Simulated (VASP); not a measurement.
Here is a VASP 6.6.1 calculation.

File INCAR:

```
ALGO     = Normal         # electronic algorithm
EDIFF    = 1E-6           # SCF threshold, eV
ENCUT    = 600            # plane-wave cutoff, eV
GGA      = PS             # functional
GGA_COMPAT= False        
ISIF     = 2              # what is computed and relaxed
ISMEAR   = -1             # smearing method
LASPH    = True           # aspherical terms in the spheres
LCHARG   = True           # write CHGCAR
LELF     = True           # ELF
LREAL    = False          # projectors in reciprocal space
LVHAR    = True         
LWAVE    = False          # write WAVECAR
NBANDS   = 26             # bands
NELM     = 120            # most SCF steps
PREC     = Accurate       # precision mode
SIGMA    = 0.15           # smearing width, eV
```

Contents of KPOINTS:

```
k-points
0
Gamma
  8 8 8
```

File POSCAR:

```
LuZn
1.0
    3.4910000000      0.0000000000      0.0000000000
    0.0000000000      3.4910000000      0.0000000000
    0.0000000000      0.0000000000      3.4910000000
Lu Zn
1 1
Direct
    0.0000000000      0.0000000000      0.0000000000
    0.5000000000      0.5000000000      0.5000000000
```

Potentials or basis: VASP PAW PBE potentials, release 64 (Lu, Zn).

Launch:

```console
$ cat potpaw_PBE.64/Lu/POTCAR potpaw_PBE.64/Zn/POTCAR > POTCAR
$ mpirun -np 1 vasp_std > vasp.out
```

What does it give for the band gap on the k mesh?

Zero (an odd number of electrons rules out a gap without spin polarisation).

Predict the pressure.

-3.3 GPa.

Caveat: the cell stands under tension; the PAW data sets were made with another functional, which shifts forces and pressure a little; spin-orbit coupling is left out, which moves the levels of the heavy elements.

Time and hardware: the PBEsol single point behind this (2 atoms in its input) took 36 s of wall time on one MPI rank of Intel Xeon 8481C. The host was shared, so the time is rough.
